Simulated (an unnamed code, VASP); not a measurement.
# CaZrF6 (Fm-3m): VASP beside the unnamed code, part 2 of 2

Wanted: the spread between two codes on one cell, functional and k mesh. The cell is taken from a series of runs on this material, whose earlier steps may have relaxed, scaled, displaced or heated it; both programs get it as it stands.

VASP 6.6.1 and the unnamed code.

So far: The starting structure; VASP: relaxation of cell and atoms, PBEsol.

### Step 3. The unnamed code: relaxation of cell and atoms, PBEsol

Level of this step: the unnamed code beside VASP: Kohn-Sham DFT, plane waves, PBEsol (unnamed code).

The unnamed code runs on its default PAW (the set named soft_2) files.

The same cell, functional, mesh and smearing now go to the unnamed code.

Contents of input.yaml:

```yaml
crystal:
  lattice:
    - [0.0, 4.2683495, 4.2683495]
    - [4.2683495, 0.0, 4.2683495]
    - [4.2683495, 4.2683495, 0.0]
  atoms:
    - { symbol: Ca, position: [0.5, 0.5, 0.5] }
    - { symbol: Zr, position: [0.0, 0.0, 0.0] }
    - { symbol: F, position: [0.76381211, 0.23618789, 0.23618789] }
    - { symbol: F, position: [0.23618789, 0.76381211, 0.76381211] }
    - { symbol: F, position: [0.23618789, 0.76381211, 0.23618789] }
    - { symbol: F, position: [0.76381211, 0.23618789, 0.76381211] }
    - { symbol: F, position: [0.23618789, 0.23618789, 0.76381211] }
    - { symbol: F, position: [0.76381211, 0.76381211, 0.23618789] }
basis:
  ecutwfc: 420
  xc_grid: 2
hamiltonian:
  xc: pbesol
kpoints:
  mp_grid: { grid: [6, 6, 6] }
scf:
  occupations: { method: fermi_dirac, width: 0.01 }
  max_iter: 150
output:
  forces: true
  stress: true
relax:
  f_tol: 0.01
  max_steps: 60
  cell: {}
checkpoint:
  write: "../pbesol.run"
  compress: false
  write_wavefunctions: false
  write_every: 100000
```

The run is started by

```console
dft run input.yaml --threads 1 --pin off --max-ram 2355MiB --backend cpu --events-out ev --progress --plain --runs-dir out
```

Numbers of over 12 decimals in the logs are rounded to 6 here.

The program printed:

```text
Engine: dft, x86_64-unknown-linux-gnu
Pseudopotentials: kind: paw
Pseudopotential: Ca, paw, valence charge 10, recommended cutoff 420 eV (normal), Ca.paw
Pseudopotential: Zr, paw, valence charge 12, recommended cutoff 420 eV (normal), Zr.paw
Pseudopotential: F, paw, valence charge 7, recommended cutoff 420 eV (normal), F.paw
Functional definition: PBEsol
  exchange = pbesol_x
  correlation = pbesol_c
Crystal: 8 atoms, lattice volume = 155.528 Å³
Basis set: ecut = 420 eV, 3071 PW (Γ), exchange–correlation on 90×90×90 points (8 copies of the dense FFT grid, shifted against one another)
Bands: 40, of which v1, the nominal top of the filled ones, is band 32 counted from 1 (31 counted from 0)
Symmetry: 48 space group operations
Space group: Fm-3m (ITA 225), of the structure as read, at distance tolerance 5.4e-5 Å
k-points: 16 of 216
Non-local potential: Ca, projectors of the file, l = 0: 3, l = 1: 2, l = 2: 2
Non-local potential: Zr, projectors of the file, l = 0: 3, l = 1: 2, l = 2: 2, l = 3: 2
Non-local potential: F, projectors of the file, l = 0: 2, l = 1: 2, l = 2: 1
PAW form: soft (Blöchl's): semilocal exchange-correlation on the pseudo side does not see the compensation charge
PAW frozen core: Ca, regenerated for the run's functional, and the local potential with it (the file was generated under x = pbe(κ = 0.804, μ = 0.219515), c = pbe(β = 0.066725))
PAW frozen core: Zr, regenerated for the run's functional, and the local potential with it (the file was generated under x = pbe(κ = 0.804, μ = 0.219515), c = pbe(β = 0.066725))
PAW frozen core: F, regenerated for the run's functional, and the local potential with it (the file was generated under x = pbe(κ = 0.804, μ = 0.219515), c = pbe(β = 0.066725))
PAW one-centre angular grid: Ca, 110 points (default); XC on 64 Gauss nodes
PAW one-centre angular grid: Zr, 590 points (default); XC on 64 Gauss nodes
PAW one-centre angular grid: F, 110 points (default); XC on 64 Gauss nodes
Initial density: superposition of atomic densities (neutral atoms: chi_scale 0, normalization atom), corrected by the library's trained network
Initial wavefunctions: pseudopotential atomic-orbital guess
Functional: x = pbesol(κ = 0.804, μ = 0.123457), c = pbesol(β = 0.046)
SCF iter   1: F=—  HF=-10739.025652 eV  |F-HF|=—  |Δ(HF+E_count)|=         —  Δρ=1.14e-2  dr2=1.29e-1  ethr=1.77e-3  ⟨swp⟩=8.8  Hψ=3106  notcnv=0
preconditioner: auto → Resta (q_TF=auto, 2.353 Å⁻¹)  ε∞=2.8  [insulator: Δε(μ)=6.741 eV  Ē_g=17.271 eV  σ=0.010 eV  W_gap=1.00  n_scr=26 (ndim 8)  ℏωp=23.1 eV  f_vac=0.338  D(μ)=0.00/eV (n_scr^D=0)  ε∞_Penn≈2.8]
SCF iter   2: F=—  HF=-10738.994528 eV  |F-HF|=—  |Δ(HF+E_count)|=   3.11e-2  Δρ=3.10e-3  dr2=8.79e-3  ethr=2.01e-4  ⟨swp⟩=2.1  Hψ=1164  notcnv=0  defer=55
SCF iter   3: F=—  HF=-10738.992248 eV  |F-HF|=—  |Δ(HF+E_count)|=   2.28e-3  Δρ=6.63e-4  dr2=4.74e-4  ethr=1.37e-5  ⟨swp⟩=2.1  Hψ=998  notcnv=0  defer=55
SCF iter   4: F=—  HF=-10738.992396 eV  |F-HF|=—  |Δ(HF+E_count)|=   1.48e-4  Δρ=1.03e-4  dr2=2.38e-5  ethr=7.40e-7  ⟨swp⟩=2.1  Hψ=1171  notcnv=0  defer=55
SCF iter   5: F=—  HF=-10738.992511 eV  |F-HF|=—  |Δ(HF+E_count)|=   1.14e-4  Δρ=2.51e-5  dr2=1.14e-6  ethr=3.72e-8  ⟨swp⟩=2.2  Hψ=1035  notcnv=0  defer=55
SCF iter   6: F=—  HF=-10738.992511 eV  |F-HF|=—  |Δ(HF+E_count)|=   3.30e-7  Δρ=6.05e-6  dr2=1.28e-7  ethr=1.56e-10  ⟨swp⟩=4.0  Hψ=2233  notcnv=0
SCF iter   7: F=-10738.992511 eV  HF=-10738.992511 eV  |F-HF|=3.89e-9  |Δ(HF+E_count)|=   2.70e-8  Δρ=1.60e-6  dr2=5.31e-9  ethr=1.56e-10  ⟨swp⟩=4.0  Hψ=1916  notcnv=0
SCF 1 converged in 7 iterations: F = -10738.992511 eV  dr2 = 5.31e-9
  greatest PAW one-centre occupation: 0.996 electrons in one spin orbital (limit 2), on the Zr atom at site 1 (counted from 0), in its partial waves of l = 0
relax step   1: F+E_penalty+E_count = -10738.99251097 eV  Δ(F+E_penalty+E_count) = +0.000e0 eV  max|allowed force component| = 9.882e-2 eV/Å  Δτ_max = 0.0000 Å  P = -0.757 GPa  Ω = 155.528 Å³  (7 SCF iters, dr2 threshold 1.00e-7 eV, accepted)
[...]
relax step   3: F+E_penalty+E_count = -10738.99981495 eV  Δ(F+E_penalty+E_count) = -2.881e-4 eV  max|allowed force component| = 2.545e-4 eV/Å  Δτ_max = 0.0007 Å  P = -0.001 GPa  Ω = 154.248 Å³  energy of the carried Pulay correction = +4.042e-3 eV  (5 SCF iters, dr2 threshold 1.16e-8 eV, accepted)
[...]
relax step   4: F+E_penalty+E_count = -10738.99625488 eV  Δ(F+E_penalty+E_count) = +3.560e-3 eV  max|allowed force component| = 4.763e-4 eV/Å  Δτ_max = 0.0000 Å  P = -0.052 GPa  Ω = 154.248 Å³  stress off target by 5.19e-2 GPa  SCF on the basis re-selected at this cell (its energy is not comparable with the rows above)  (5 SCF iters)
[...]
relax step   5: F+E_penalty+E_count = -10738.99667408 eV  Δ(F+E_penalty+E_count) = -4.192e-4 eV  max|allowed force component| = 3.998e-5 eV/Å  Δτ_max = 0.0003 Å  P = -0.001 GPa  Ω = 154.122 Å³  energy of the carried Pulay correction = +3.976e-4 eV  (5 SCF iters, dr2 threshold 6.74e-9 eV, accepted)
[...]
relax step   6: F+E_penalty+E_count = -10738.99590091 eV  Δ(F+E_penalty+E_count) = +7.732e-4 eV  max|allowed force component| = 6.472e-5 eV/Å  Δτ_max = 0.0000 Å  P = -0.005 GPa  Ω = 154.122 Å³  stress off target by 4.93e-3 GPa  SCF on the basis re-selected at this cell (its energy is not comparable with the rows above)  (5 SCF iters)
basis re-selected at this cell: Δ(F+E_penalty+E_count) = +7.732e-4 eV, ΔP = -0.003 GPa vs the last step (what re-selecting the basis moved, of the pressure what is left beyond the Pulay correction that the steps carried, after the strain that the cell walked since its last selection, with what the two solves' SCF thresholds leave and, on support functions, any second-order correction that the steps lacked; it is no m [...]
SCF converged after 5 iterations
Free energy (F): -10738.995901 eV
Harris-Foulkes:  -10738.995901 eV  (|F-HF|=7.28e-12)
Internal energy: -10738.995901 eV  (E = F + TS)
E sigma→0 (E₀):  -10738.995901 eV
Fermi energy:    2.391287 eV
--- Per-component energies (eV) ---
  E_band       = -749.191368
  E_kinetic    = 1848.416650
  E_local      = -6850.169438  (includes V_loc(G=0)·N_el)
  E_nonlocal   = 583.165408
  E_hartree    = 2588.922319
  E_xc         = -768.453280
  E_vxc        = -969.252482  (∫ρ·V_xc dr)
  E_paw        = -4897.391696  (= ΣΔE_a)
  E_vpaw       = -539.208357  (= ΣTr[D̂ρ^β])
  E_aug_tail   = 0.012292  (compensation charges beyond the density's cutoff)
  E_ewald      = -3244.037325
  E_core_change = 0.539171  (= ΣΔE_core)
  E_smearing   = -0.000000  (= −TS)
  E_closure    = -0.000000  (closes the sum)
  Σ components = -10738.995901   (vs F -10738.995901, Δ=0.00e0)
--- Forces (eV/Å), atoms counted from 1 ---
  atom   1  Ca     0.00000000    -0.00000000     0.00000000
  atom   2  Zr    -0.00000000     0.00000000     0.00000000
  atom   3  F      0.00006472    -0.00000000     0.00000000
  atom   4  F     -0.00006472     0.00000000    -0.00000000
  atom   5  F      0.00000000     0.00006472    -0.00000000
  atom   6  F     -0.00000000    -0.00006472    -0.00000000
  atom   7  F     -0.00000000     0.00000000     0.00006472
  atom   8  F     -0.00000000    -0.00000000    -0.00006472
  max |Σ_I F_I| component: 2.63e-18 eV/Å
--- Stress (GPa, compression-positive) ---
       -0.004929      -0.000000      -0.000000
       -0.000000      -0.004929      -0.000000
       -0.000000      -0.000000      -0.004929
  P = ⅓ Tr σ = -0.0049 GPa (-0.049 kbar)
--- Relaxed structure (4 steps of the walk, 4 accepted, 2 SCFs on fresh bases) ---
  F+E_penalty+E_count = -10738.99590091 eV   max|allowed force component| = 6.472e-5 eV/Å   (the final SCF, on the basis selected at the relaxed cell)
  cell:  # Å, volume = 154.1218 Å³
    - [0, 4.255442, 4.255442]
    - [4.255442, 0, 4.255442]
    - [4.255442, 4.255442, 0]
  atoms:
    - { symbol: Ca, position: [0.5, 0.5, 0.5] }
    - { symbol: Zr, position: [0, 0, 0] }
    - { symbol: F, position: [0.763860, 0.236140, 0.236140] }
    - { symbol: F, position: [0.236140, 0.763860, 0.763860] }
    - { symbol: F, position: [0.236140, 0.763860, 0.236140] }
    - { symbol: F, position: [0.763860, 0.236140, 0.763860] }
    - { symbol: F, position: [0.236140, 0.236140, 0.763860] }
    - { symbol: F, position: [0.763860, 0.763860, 0.236140] }
```

Elapsed: 10 s, on 1 thread of AMD EPYC 9R45 (Zen 5), shared host; peak memory 0.52 GiB.

### Step 4. Comparison

Known differences besides the potentials themselves: the cutoff is 420 eV in the unnamed code and 600 eV in VASP; the unnamed code makes its cores anew for this functional, VASP keeps those of its PBE data sets; the unnamed code adds a Pulay correction to the stress that steers its cell, VASP none. Total energies have different zeros and are not compared.

Both answers:

| quantity | unnamed code | VASP | difference |
| --- | --- | --- | --- |
| volume (Å³) | 154.12 | 154.23 | -0.07 % |
| edge a after relaxation, in the typed setting (Å) | 6.018 | 6.019 | -0.02 % |

### Step 5. Outcome

| Property | Result |
| --- | --- |
| difference in volume (relaxation of cell and atoms, PBEsol) | -0.069 % |

**Reading.** The difference in volume is -0.069 % (relaxation of cell and atoms, PBEsol), within the 1.2 % picked in this series as the mark of a large difference, as far as the stopping tolerances let one tell. Such differences can come from data sets, numerical settings and the points named under the comparisons, not from the functional's error against experiment.

[Lines on the potential files, build, host, timing and source positions are cut from VASP's logs without a mark.]

[Logs are printed without paths, hosts, clocks, repeated set-up lines and the standing remarks that a program may print on its own settings, such as how far it seeks lower states.]

[Hosts, paths, dates, database ids (printed as entryN), source tags and the programs' standing remarks are cut or masked in the printed files.]

[VASP runs that did not converge can be left out without a line of their own.]
